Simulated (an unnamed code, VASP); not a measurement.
# GaSe: VASP beside the unnamed code

One calculation is typed for both programs; each brings its own data sets. How far apart do they land? The structure shown is the start of the unnamed-code relaxation below; VASP solves that cell, so the two are compared at the walk's first step.

Program: the unnamed code. Level of theory: plane waves, with VASP 6.6.1 beside it; PBEsol. Results are calculated unless marked as measured.

**1. The structure**

Symmetry: R3m, No. 160, trigonal system. Conventional cell: a = 3.618 Å, b = 3.618 Å, c = 23.655 Å, α = 90.00°, β = 90.00°, γ = 120.00°. Nearest to Ga lie 1 Ga at 2.35 Å and 3 Se at 2.38 Å. Ga has 1 Ga at 2.35 Å and 3 Se at 2.38 Å nearest. Nearest to Se lie 3 Ga at 2.38 Å. Nearest to Se lie 3 Ga at 2.38 Å. Farther neighbours and most contacts between anions are not listed.

**2. The unnamed code: relaxation, PBEsol**

The unnamed code runs on its default PAW (the set named soft_2) files.

The two programs are compared at the cell with which this relaxation starts, whose forces are those of its first step.

Contents of input.yaml:

```yaml
crystal:
  lattice:
    - [1.8089142557, 1.0443771324, 7.8851060174]
    - [-1.8089142557, 1.0443771324, 7.8851060174]
    - [0.0, -2.0887542649, 7.8851060174]
  atoms:
    - { symbol: Ga, position: [0.0498082527, 0.0498082527, 0.0498082527] }
    - { symbol: Ga, position: [0.9505371293, 0.9505371293, 0.9505371293] }
    - { symbol: Se, position: [0.7642876792, 0.7642876792, 0.7642876792] }
    - { symbol: Se, position: [0.5693669388, 0.5693669388, 0.5693669388] }
kpoints:
  mp_grid: { grid: [9, 9, 9] }
hamiltonian:
  xc: pbesol
scf:
  occupations: { method: gaussian, width: 0.02 }
output:
  forces: true
  stress: true
  eigenvalues: true
relax:
  adjacent_minimum: "off"
  f_tol: 0.001
  max_steps: 60
  cell: { stress_tol: 0.02, fix: [volume] }
```

Started as:

```console
$ dft run input.yaml --threads 4 --pin off --max-ram 8192MiB --backend cpu --events-out ev --progress --plain --runs-dir out
```

Numbers of over 12 decimals in the logs are rounded to 6 here.

What it wrote:

```text
basis.fft_grid_basis auto: the FFT boxes are laid along the combinations [[1, 0, -1], [0, 1, -1], [0, 0, 1]] of the cell's own vectors, 3.618, 3.618 and 8.157 Å long. The dense box has 25×25×60 points. Along the cell's own vectors, as sized, it would have 60×60×60, 5.76 times as many. Of the 6 symmetry operations that the crystal satisfies within crystal.symmetry.tolerance (time reversal apart; of a slab, those that  [...]
Engine: dft, aarch64-unknown-linux-gnu
Pseudopotentials: kind: paw
Pseudopotential: Ga, paw, valence charge 13, recommended cutoff 420 eV (normal), Ga.paw
Pseudopotential: Se, paw, valence charge 16, recommended cutoff 420 eV (normal), Se.paw
Functional definition: PBEsol
  exchange = pbesol_x
  correlation = pbesol_c
Crystal: 4 atoms, lattice volume = 89.379 Å³
Basis set: ecut = 420 eV, 1713 PW (Γ), FFT grids on a1−a3, a2−a3, a3, exchange–correlation on 50×50×120 points (8 copies of the dense FFT grid, shifted against one another)
Bands: 35, of which v1, the nominal top of the filled ones, is band 29 counted from 1 (28 counted from 0)
Symmetry: 6 space group operations
Space group: R3m (ITA 160), of the structure as read, at distance tolerance 4.5e-5 Å
k-points: 85 of 729 (time reversal used)
Non-local potential: Ga, projectors of the file, l = 0: 2, l = 1: 2, l = 2: 3, l = 3: 1
Non-local potential: Se, projectors of the file, l = 0: 2, l = 1: 2, l = 2: 3, l = 3: 1
PAW form: soft (Blöchl's): semilocal exchange-correlation on the pseudo side does not see the compensation charge
PAW frozen core: Ga, regenerated for the run's functional, and the local potential with it (the file was generated under x = pbe(κ = 0.804, μ = 0.219515), c = pbe(β = 0.066725))
PAW frozen core: Se, regenerated for the run's functional, and the local potential with it (the file was generated under x = pbe(κ = 0.804, μ = 0.219515), c = pbe(β = 0.066725))
PAW one-centre angular grid: Ga, 590 points (default); XC on 64 Gauss nodes
PAW one-centre angular grid: Se, 590 points (default); XC on 64 Gauss nodes
Initial density: superposition of atomic densities (neutral atoms: chi_scale 0, normalization atom), corrected by the library's trained network
Initial wavefunctions: pseudopotential atomic-orbital guess
Functional: x = pbesol(κ = 0.804, μ = 0.123457), c = pbesol(β = 0.046)
SCF iter   1: F=—  HF=-18336.829242 eV  |F-HF|=—  |Δ(HF+E_count)|=         —  Δρ=3.41e-3  dr2=1.90e-2  ethr=1.77e-3  ⟨swp⟩=6.1  Hψ=12151  notcnv=0
preconditioner: auto → Resta (q_TF=auto, 2.539 Å⁻¹)  ε∞=3.6  [insulator: Δε(μ)=1.247 eV  Ē_g=15.005 eV  σ=0.020 eV  W_gap=1.00  n_scr=30 (ndim 8)  ℏωp=24.2 eV  f_vac=0.087  D(μ)=0.00/eV (n_scr^D=0)  ε∞_Penn≈3.6]
SCF iter   2: F=—  HF=-18336.824616 eV  |F-HF|=—  |Δ(HF+E_count)|=   4.63e-3  Δρ=1.31e-3  dr2=1.79e-3  ethr=3.28e-5  ⟨swp⟩=3.1  Hψ=5708  notcnv=0  defer=97
SCF iter   3: F=—  HF=-18336.824513 eV  |F-HF|=—  |Δ(HF+E_count)|=   1.03e-4  Δρ=6.34e-4  dr2=4.09e-4  ethr=3.09e-6  ⟨swp⟩=2.1  Hψ=3562  notcnv=0  defer=97
SCF iter   4: F=—  HF=-18336.824571 eV  |F-HF|=—  |Δ(HF+E_count)|=   5.76e-5  Δρ=2.52e-4  dr2=5.84e-5  ethr=7.06e-7  ⟨swp⟩=2.0  Hψ=4493  notcnv=0  defer=97
SCF iter   5: F=—  HF=-18336.824545 eV  |F-HF|=—  |Δ(HF+E_count)|=   2.55e-5  Δρ=7.60e-5  dr2=5.51e-6  ethr=1.01e-7  ⟨swp⟩=2.0  Hψ=4493  notcnv=0  defer=97
SCF iter   6: F=—  HF=-18336.824549 eV  |F-HF|=—  |Δ(HF+E_count)|=   4.05e-6  Δρ=1.69e-5  dr2=2.92e-7  ethr=9.49e-9  ⟨swp⟩=2.1  Hψ=4384  notcnv=0  defer=97
SCF iter   7: F=-18336.824549 eV  HF=-18336.824549 eV  |F-HF|=2.54e-8  |Δ(HF+E_count)|=   1.29e-7  Δρ=6.25e-6  dr2=3.20e-8  ethr=1.72e-10  ⟨swp⟩=9.1  Hψ=13811  notcnv=0
SCF 1 converged in 7 iterations: F = -18336.824549 eV  dr2 = 3.20e-8
  greatest PAW one-centre occupation: 1.000 electrons in one spin orbital (limit 2), on the Se atom at site 2 (counted from 0), in its partial waves of l = 2
relax step   1: F+E_penalty+E_count = -18336.82454927 eV  Δ(F+E_penalty+E_count) = +0.000e0 eV  max|allowed force component| = 9.343e-1 eV/Å  Δτ_max = 0.0000 Å  P = +7.796 GPa  Ω = 89.379 Å³  fix = [volume]  reactions: volume +7.796 GPa  (7 SCF iters, dr2 threshold 1.00e-7 eV, accepted)
[...]
relax step   4: F+E_penalty+E_count = -18336.96686028 eV  Δ(F+E_penalty+E_count) = -2.547e-5 eV  max|allowed force component| = 6.723e-3 eV/Å  Δτ_max = 0.0015 Å  P = +3.206 GPa  Ω = 89.379 Å³  energy of the carried Pulay correction = +1.258e-16 eV  fix = [volume]  reactions: volume +3.206 GPa  (4 SCF iters, dr2 threshold 3.07e-8 eV, accepted)
[...]
relax step   5: F+E_penalty+E_count = -18336.96686210 eV  Δ(F+E_penalty+E_count) = -1.821e-6 eV  max|allowed force component| = 1.177e-4 eV/Å  Δτ_max = 0.0003 Å  P = +3.205 GPa  Ω = 89.379 Å³  energy of the carried Pulay correction = +1.258e-16 eV  fix = [volume]  reactions: volume +3.205 GPa  (4 SCF iters, dr2 threshold 2.82e-9 eV, accepted)
[...]
relax step   6: F+E_penalty+E_count = -18336.96691101 eV  Δ(F+E_penalty+E_count) = -4.891e-5 eV  max|allowed force component| = 2.226e-4 eV/Å  Δτ_max = 0.0000 Å  P = +3.203 GPa  Ω = 89.379 Å³  fix = [volume]  reactions: volume +3.203 GPa  stress off target by 2.75e-3 GPa on what of the cell is left free  SCF on the basis re-selected at this cell (its energy is not comparable with the rows above)  (8 SCF iters)
basis re-selected at this cell: Δ(F+E_penalty+E_count) = -4.891e-5 eV, ΔP = -0.001 GPa vs the last step (what re-selecting the basis moved, of the pressure what is left beyond the Pulay correction that the steps carried, after the strain that the cell walked since its last selection, with what the two solves' SCF thresholds leave and, on support functions, any second-order correction that the steps lacked; it is no measure of the basis error at this ecutwfc). The dense FFT grid was sized anew with the basis: this SCF ran on 25×25×54 points, the steps before it on 25×25×60, so part of this shift can come from that change (see relax.cell in the input reference). [rest of the remark cut]
SCF converged after 8 iterations
Free energy (F): -18336.966911 eV
Harris-Foulkes:  -18336.966911 eV  (|F-HF|=3.64e-12)
Internal energy: -18336.966911 eV  (E = F + TS)
E sigma→0 (E₀):  -18336.966911 eV
Fermi energy:    9.029136 eV
--- Per-component energies (eV) ---
  E_band       = -875.149722
  E_kinetic    = 470.851262
  E_local      = -8923.627546  (includes V_loc(G=0)·N_el)
  E_nonlocal   = -334.148194
  E_hartree    = 4305.183353
  E_xc         = -345.016938
  E_vxc        = -314.048350  (∫ρ·V_xc dr)
  E_paw        = -7633.330700  (= ΣΔE_a)
  E_vpaw       = -384.542282  (= ΣTr[D̂ρ^β])
  E_aug_tail   = -0.001368  (compensation charges beyond the density's cutoff)
  E_ewald      = -5880.619638
  E_core_change = 3.742857  (= ΣΔE_core)
  E_smearing   = -0.000000  (= −TS)
  E_closure    = -0.000000  (closes the sum)
  Σ components = -18336.966911   (vs F -18336.966911, Δ=0.00e0)
--- Forces (eV/Å), atoms counted from 1 ---
  atom   1  Ga     0.00000000     0.00000000    -0.00017916
  atom   2  Ga     0.00000000    -0.00000000     0.00005104
  atom   3  Se     0.00000000     0.00000000    -0.00009443
  atom   4  Se    -0.00000000    -0.00000000     0.00022262
  max |Σ_I F_I| component: 6.21e-8 eV/Å
--- Stress (GPa, compression-positive) ---
        3.204550       0.000000       0.000000
        0.000000       3.204550       0.000000
        0.000000       0.000000       3.200428
  P = ⅓ Tr σ = 3.2032 GPa (32.032 kbar)
--- Band table (eV; the first three rows and the last of 85) ---
  k-point 0: bands = [... 25 lower, 7.0983, 7.0983, 7.2043, 7.2043, 10.7595, 10.8875, 12.5611, 12.5611, ... 2 higher]
  k-point 1: bands = [... 25 lower, 6.5970, 6.8567, 7.0170, 7.0941, 11.1878, 11.4272, 12.2049, 12.7985, ... 2 higher]
  k-point 2: bands = [... 25 lower, 6.1791, 6.3794, 6.5664, 7.1890, 10.4881, 11.0714, 12.7689, 13.1860, ... 2 higher]
  k-point 84: bands = [... 25 lower, 6.2402, 6.7366, 7.1576, 8.5334, 10.5198, 11.3251, 12.2625, 12.6563, ... 2 higher]
--- Relaxed structure (5 steps of the walk, 5 accepted, 1 SCFs on fresh bases) ---
  F+E_penalty+E_count = -18336.96691101 eV   max|allowed force component| = 2.226e-4 eV/Å   (the final SCF, on the basis selected at the relaxed cell)
  cell:  # Å, volume = 89.3787 Å³
    - [1.843959, 1.064610, 7.588235]
    - [-1.843959, 1.064610, 7.588235]
    - [4.077315583244858e-18, -2.129221, 7.588235]
  atoms:
    - { symbol: Ga, position: [0.052925, 0.052925, 0.052925] }
    - { symbol: Ga, position: [0.947506, 0.947506, 0.947506] }
    - { symbol: Se, position: [0.771300, 0.771300, 0.771300] }
    - { symbol: Se, position: [0.562269, 0.562269, 0.562269] }
```

It took 33 s on 4 threads of Arm Neoverse V2, shared host; peak memory 0.54 GiB.

Reading the cycles: dr2 is the Hartree energy of the density residual (eV), the measure of convergence; HF is the Harris–Foulkes estimate of the energy, which meets the free energy F at convergence.

**3. VASP: single point, PBEsol, start cell, pair 1**

The same cell, functional, mesh and smearing now go to VASP, with its own data sets.

Lines of VASP's logs that name or quote its potential files are left out.

Contents of INCAR:

```
SYSTEM = GaSe
PREC = Accurate
ENCUT = 400
EDIFF = 1E-06
NELM = 120
ISMEAR = 0
SIGMA = 0.02
LREAL = .FALSE.
ALGO = Normal
GGA = PS
NBANDS = 25
LORBIT = 11
LWAVE = .FALSE.
LCHARG = .FALSE.
ISIF = 2
LASPH = .TRUE.
GGA_COMPAT = .FALSE.
EFERMI = MIDGAP
KPAR = 2
```

Contents of POSCAR:

```
GaSe
1.0
    1.8089140000      1.0443770000      7.8851060000
   -1.8089140000      1.0443770000      7.8851060000
    0.0000000000     -2.0887540000      7.8851060000
Ga Se
2 2
Direct
    0.0498082503      0.0498082503      0.0498082503
    0.9505371266      0.9505371266      0.9505371266
    0.7642876752      0.7642876752      0.7642876752
    0.5693669390      0.5693669390      0.5693669390
```

Contents of KPOINTS:

```
Automatic mesh
0
Gamma
9 9 9
0 0 0
```

The projector-augmented-wave data sets are Ga_d and Se (PBE family, release 64).

Started as:

```console
$ mpirun -np 2 vasp_std
```

What it wrote:

```text
[banner, memory and clock lines left out]
running    2 mpi-ranks, on    1 nodes
 distrk:  each k-point on    1 cores,    2 groups
 distr:  one band on    1 cores,    1 groups

 POSCAR found type information on POSCAR GaSe
 POSCAR found :  2 types and       4 ions
|                                                                             |
|               ----> ADVICE to this user running VASP <----                  |
|                                                                             |
|     You enforced a specific xc type in the INCAR file but a different       |
|     [... a line on the potential file left out ...]
|     I HOPE YOU KNOW WHAT YOU ARE DOING!                                     |
|                                                                             |

 LDA part: xc-table for (Slater+PW92), standard interpolation
 POSCAR, INCAR and KPOINTS ok, starting setup
 FFT: planning ... GRIDC
 FFT: planning ... GRID_SOFT
 FFT: planning ... GRID
 WAVECAR not read
 entering main loop
       N       E                     dE             d eps       ncg     rms          rms(c)
DAV:   1     0.251504558946E+03    0.25150E+03   -0.15829E+04  4283   0.187E+03
DAV:   2     0.136820602518E+02   -0.23782E+03   -0.23158E+03  4635   0.414E+02
DAV:   3    -0.158310662988E+02   -0.29513E+02   -0.29142E+02  5395   0.124E+02
DAV:   4    -0.167187397290E+02   -0.88767E+00   -0.88611E+00  5009   0.233E+01
DAV:   5    -0.167368534956E+02   -0.18114E-01   -0.18105E-01  5404   0.304E+00    0.604E+00
DAV:   6    -0.164676063429E+02    0.26925E+00   -0.36987E-01  6236   0.127E+01    0.361E+00
DAV:   7    -0.163938391429E+02    0.73767E-01   -0.29600E-01  5346   0.457E+00    0.514E-01
DAV:   8    -0.163953875957E+02   -0.15485E-02   -0.43679E-02  4636   0.250E+00    0.402E-01
DAV:   9    -0.163955471426E+02   -0.15955E-03   -0.29390E-03  5346   0.539E-01    0.872E-02
DAV:  10    -0.163954437162E+02    0.10343E-03   -0.86298E-04  5116   0.254E-01    0.346E-02
DAV:  11    -0.163954918365E+02   -0.48120E-04   -0.19428E-04  5732   0.236E-01    0.167E-02
DAV:  12    -0.163954968474E+02   -0.50109E-05   -0.19398E-05  5076   0.127E-01    0.125E-02
DAV:  13    -0.163954990616E+02   -0.22142E-05   -0.63761E-06  4732   0.344E-02    0.381E-03
DAV:  14    -0.163954992614E+02   -0.19981E-06   -0.11400E-06  3348   0.267E-02
   1 F= -.16395499E+02 E0= -.16395499E+02  d E =0.000000E+00
```

Hardware: 2 MPI ranks of Intel Xeon Platinum 8488C (Sapphire Rapids), shared host.

Parts of OUTCAR (step 3):

```text
ion  position               nearest neighbor table
   1  0.050  0.050  0.050-   2 2.35   3 2.38   3 2.38   3 2.38
   2  0.951  0.951  0.951-   1 2.35   4 2.38   4 2.38   4 2.38
   3  0.764  0.764  0.764-   1 2.38   1 2.38   1 2.38
   4  0.569  0.569  0.569-   2 2.38   2 2.38   2 2.38

  LATTYP: Found a trigonal (rhomboedric) cell.
 ALAT       =     8.1570699279
 COS(alpha) =     0.9016447664

 Subroutine GETGRP returns: Found  6 space group operations
 (whereof  6 operations were pure point group operations)

The static configuration has the point symmetry C_3v.

 Found     85 irreducible k-points:

   k-points           NKPTS =     85   k-points in BZ     NKDIM =     85   number of bands    NBANDS=     25

   dimension x,y,z NGX =    54 NGY =   54 NGZ =   54
   dimension x,y,z NGXF=   108 NGYF=  108 NGZF=  108

   ENCUT  =  400.0 eV  29.40 Ry    5.42 a.u.  13.30 13.30 13.30*2*pi/ulx,y,z

   NELECT =      38.0000    total number of electrons

 k-points in reciprocal lattice and weights: Automatic mesh
   0.00000000  0.00000000  0.00000000       0.001
   0.11111111 -0.00000000  0.00000000       0.008
   0.22222222 -0.00000000  0.00000000       0.008
   0.33333333 -0.00000000  0.00000000       0.008
   0.44444444 -0.00000000  0.00000000       0.008
   0.11111111  0.11111111  0.00000000       0.008
   0.22222222  0.11111111  0.00000000       0.016
   0.33333333  0.11111111  0.00000000       0.016
   0.44444444  0.11111111  0.00000000       0.016
[...]
0.44444444  0.44444444  0.44444444       0.003
  -0.44444444  0.44444444  0.44444444       0.008

 average (electrostatic) potential at core
       1 -66.1973       2 -66.1991       3 -54.2854       4 -54.2904

 E-fermi :   4.6837

 k-point     1 :       0.0000    0.0000    0.0000
  band No.  band energies     occupation
    ...
     15       2.3738      2.00000
     16       2.7812      2.00000
     17       2.7812      2.00000
     18       2.8475      2.00000
     19       2.8475      2.00000
     20       6.4241      0.00000
     21       6.7180      0.00000
     22       8.2906      0.00000
     23       8.2906      0.00000
     24       9.6537      0.00000
    ...

 k-point     2 :       0.1111   -0.0000    0.0000
  band No.  band energies     occupation
    ...
     15       1.5254      2.00000
     16       2.0623      2.00000
     17       2.5253      2.00000
     18       2.6247      2.00000
     19       2.7554      2.00000
     20       7.0701      0.00000
     21       7.2075      0.00000
     22       8.0266      0.00000
     23       8.5798      0.00000
     24       9.3038      0.00000
    ...

 k-point     3 :       0.2222   -0.0000    0.0000
  band No.  band energies     occupation
    ...
     15      -0.0476      2.00000
     16       1.4123      2.00000
     17       1.9985      2.00000
     18       2.1302      2.00000
     19       2.8761      2.00000
     20       6.1825      0.00000
     21       7.0341      0.00000
     22       8.6704      0.00000
     23       9.0404      0.00000
     24       9.0901      0.00000
    ...

  Total        4.4822319      4.4822321      3.9678892      0.0000000      0.0000000      0.0000000
  in kB       80.3472291     80.3472314     71.1272664      0.0000000      0.0000000      0.0000000
  external PRESSURE =      77.2739090 kB  Pullay stress =       0.0000000 kB

  energy-cutoff  :      400.00
  volume of cell :       89.38
      direct lattice vectors                 reciprocal lattice vectors
     1.808914000  1.044377000  7.885106000     0.276408939  0.159584773  0.042273792
    -1.808914000  1.044377000  7.885106000    -0.276408939  0.159584773  0.042273792
     0.000000000 -2.088754000  7.885106000     0.000000000 -0.319169546  0.042273792

 POSITION                                       TOTAL-FORCE (eV/Angst)
 -----------------------------------------------------------------------------------
      0.00000      0.00000      1.17823         0.000000      0.000000     -0.311836
      0.00000      0.00000     22.48526         0.000000      0.000000      0.314985
      0.00000      0.00000     18.07947         0.000000     -0.000000      0.956059
      0.00000      0.00000     13.46856         0.000000      0.000000     -0.959208
 -----------------------------------------------------------------------------------
    total drift:                               -0.000000     -0.000002      0.000283

  FREE ENERGIE OF THE ION-ELECTRON SYSTEM (eV)
  ---------------------------------------------------
  free  energy   TOTEN  =       -16.3954992614 eV

  energy  without entropy=      -16.3954992614  energy(sigma->0) =      -16.39549926

 total charge
# of ion       s       p       d       tot
------------------------------------------
    1        0.903   0.861  10.018  11.782
    2        0.903   0.861  10.018  11.782
    3        1.468   2.409   0.041   3.918
    4        1.468   2.408   0.041   3.917
--------------------------------------------------
tot          4.741   6.539  20.119  31.399

[... 3 further parts left out ...]
```

The run ends at a pressure of 7.73 GPa, with forces up to 0.96 eV/Å.

**4. Differences**

Known differences besides the potentials themselves: the data sets hold 58 valence electrons in the unnamed code (on its default PAW (the set named soft_2) files) and 38 in VASP; the cutoff is 420 eV in the unnamed code and 400 eV in VASP; the unnamed code makes its cores anew for this functional, VASP keeps those of its PBE data sets. Total energies have different zeros and are not compared.

Forces (eV/Å; atoms numbered as in POSCAR):

```csv
atom,"unnamed code x, y, z","VASP x, y, z"
Ga1,"0.000, 0.000, -0.281","0.000, 0.000, -0.312"
Ga2,"0.000, 0.000, 0.284","0.000, 0.000, 0.315"
Se3,"0.000, 0.000, 0.931","0.000, 0.000, 0.956"
Se4,"0.000, 0.000, -0.934","0.000, 0.000, -0.959"
```

The forces differ by 16 meV/Å r.m.s., which is 4.0 % of the r.m.s. force of 0.411 eV/Å (both taken over all components).

**5. The unnamed code: relaxation, PBEsol**

The two programs are compared at the cell with which this relaxation starts, whose forces are those of its first step. The cell compared in this pair holds 93.35 Å³, against 89.38 Å³ for the pair before.

The structure compared here is the start of the unnamed-code relaxation; VASP solves that cell, so the two are compared at the walk's first step.

input.yaml: that of step 2 with these lines changed.

```diff
@@ -2,5 +2,5 @@
   lattice:
-    - [1.8089142557, 1.0443771324, 7.8851060174]
-    - [-1.8089142557, 1.0443771324, 7.8851060174]
-    - [0.0, -2.0887542649, 7.8851060174]
+    - [1.8353254888, 1.059625665, 8.0002332947]
+    - [-1.8353254888, 1.059625665, 8.0002332947]
+    - [0.0, -2.11925133, 8.0002332947]
   atoms:
```

Started as:

```console
$ dft run input.yaml --threads 4 --pin off --max-ram 8192MiB --backend cpu --events-out ev --progress --plain --runs-dir out
```

What it wrote:

```text
[...]
Crystal: 4 atoms, lattice volume = 93.351 Å³
Basis set: ecut = 420 eV, 1815 PW (Γ), FFT grids on a1−a3, a2−a3, a3, exchange–correlation on 50×50×120 points (8 copies of the dense FFT grid, shifted against one another)
Bands: 35, of which v1, the nominal top of the filled ones, is band 29 counted from 1 (28 counted from 0)
Symmetry: 6 space group operations
[...]
--- Relaxed structure (5 steps of the walk, 5 accepted, 1 SCFs on fresh bases) ---
[...]
cell:  # Å, volume = 93.3511 Å³
    - [1.860167, 1.073968, 7.787979]
    - [-1.860167, 1.073968, 7.787979]
    - [0, -2.147936, 7.787979]
  atoms:
    - { symbol: Ga, position: [0.051927, 0.051927, 0.051927] }
    - { symbol: Ga, position: [0.948458, 0.948458, 0.948458] }
    - { symbol: Se, position: [0.768833, 0.768833, 0.768833] }
    - { symbol: Se, position: [0.564782, 0.564782, 0.564782] }
[key lines of the parts left out:]
SCF converged after 8 iterations
Free energy (F): -18337.022343 eV
Fermi energy:    8.417727 eV
P = ⅓ Tr σ = 1.3982 GPa (13.982 kbar)
```

Wall time 34 s (4 threads of Arm Neoverse V2, shared host); peak memory 0.55 GiB.

(Continued in part 2 of 2.)

[Lines on the potential files, build, host, timing and source positions are cut from VASP's logs without a mark.]

[Logs are printed without paths, hosts, clocks, repeated set-up lines and the standing remarks that a program may print on its own settings, such as how far it seeks lower states.]

[Hosts, paths, dates, database ids (printed as entryN), source tags and the programs' standing remarks are cut or masked in the printed files.]

[VASP runs that did not converge can be left out without a line of their own.]
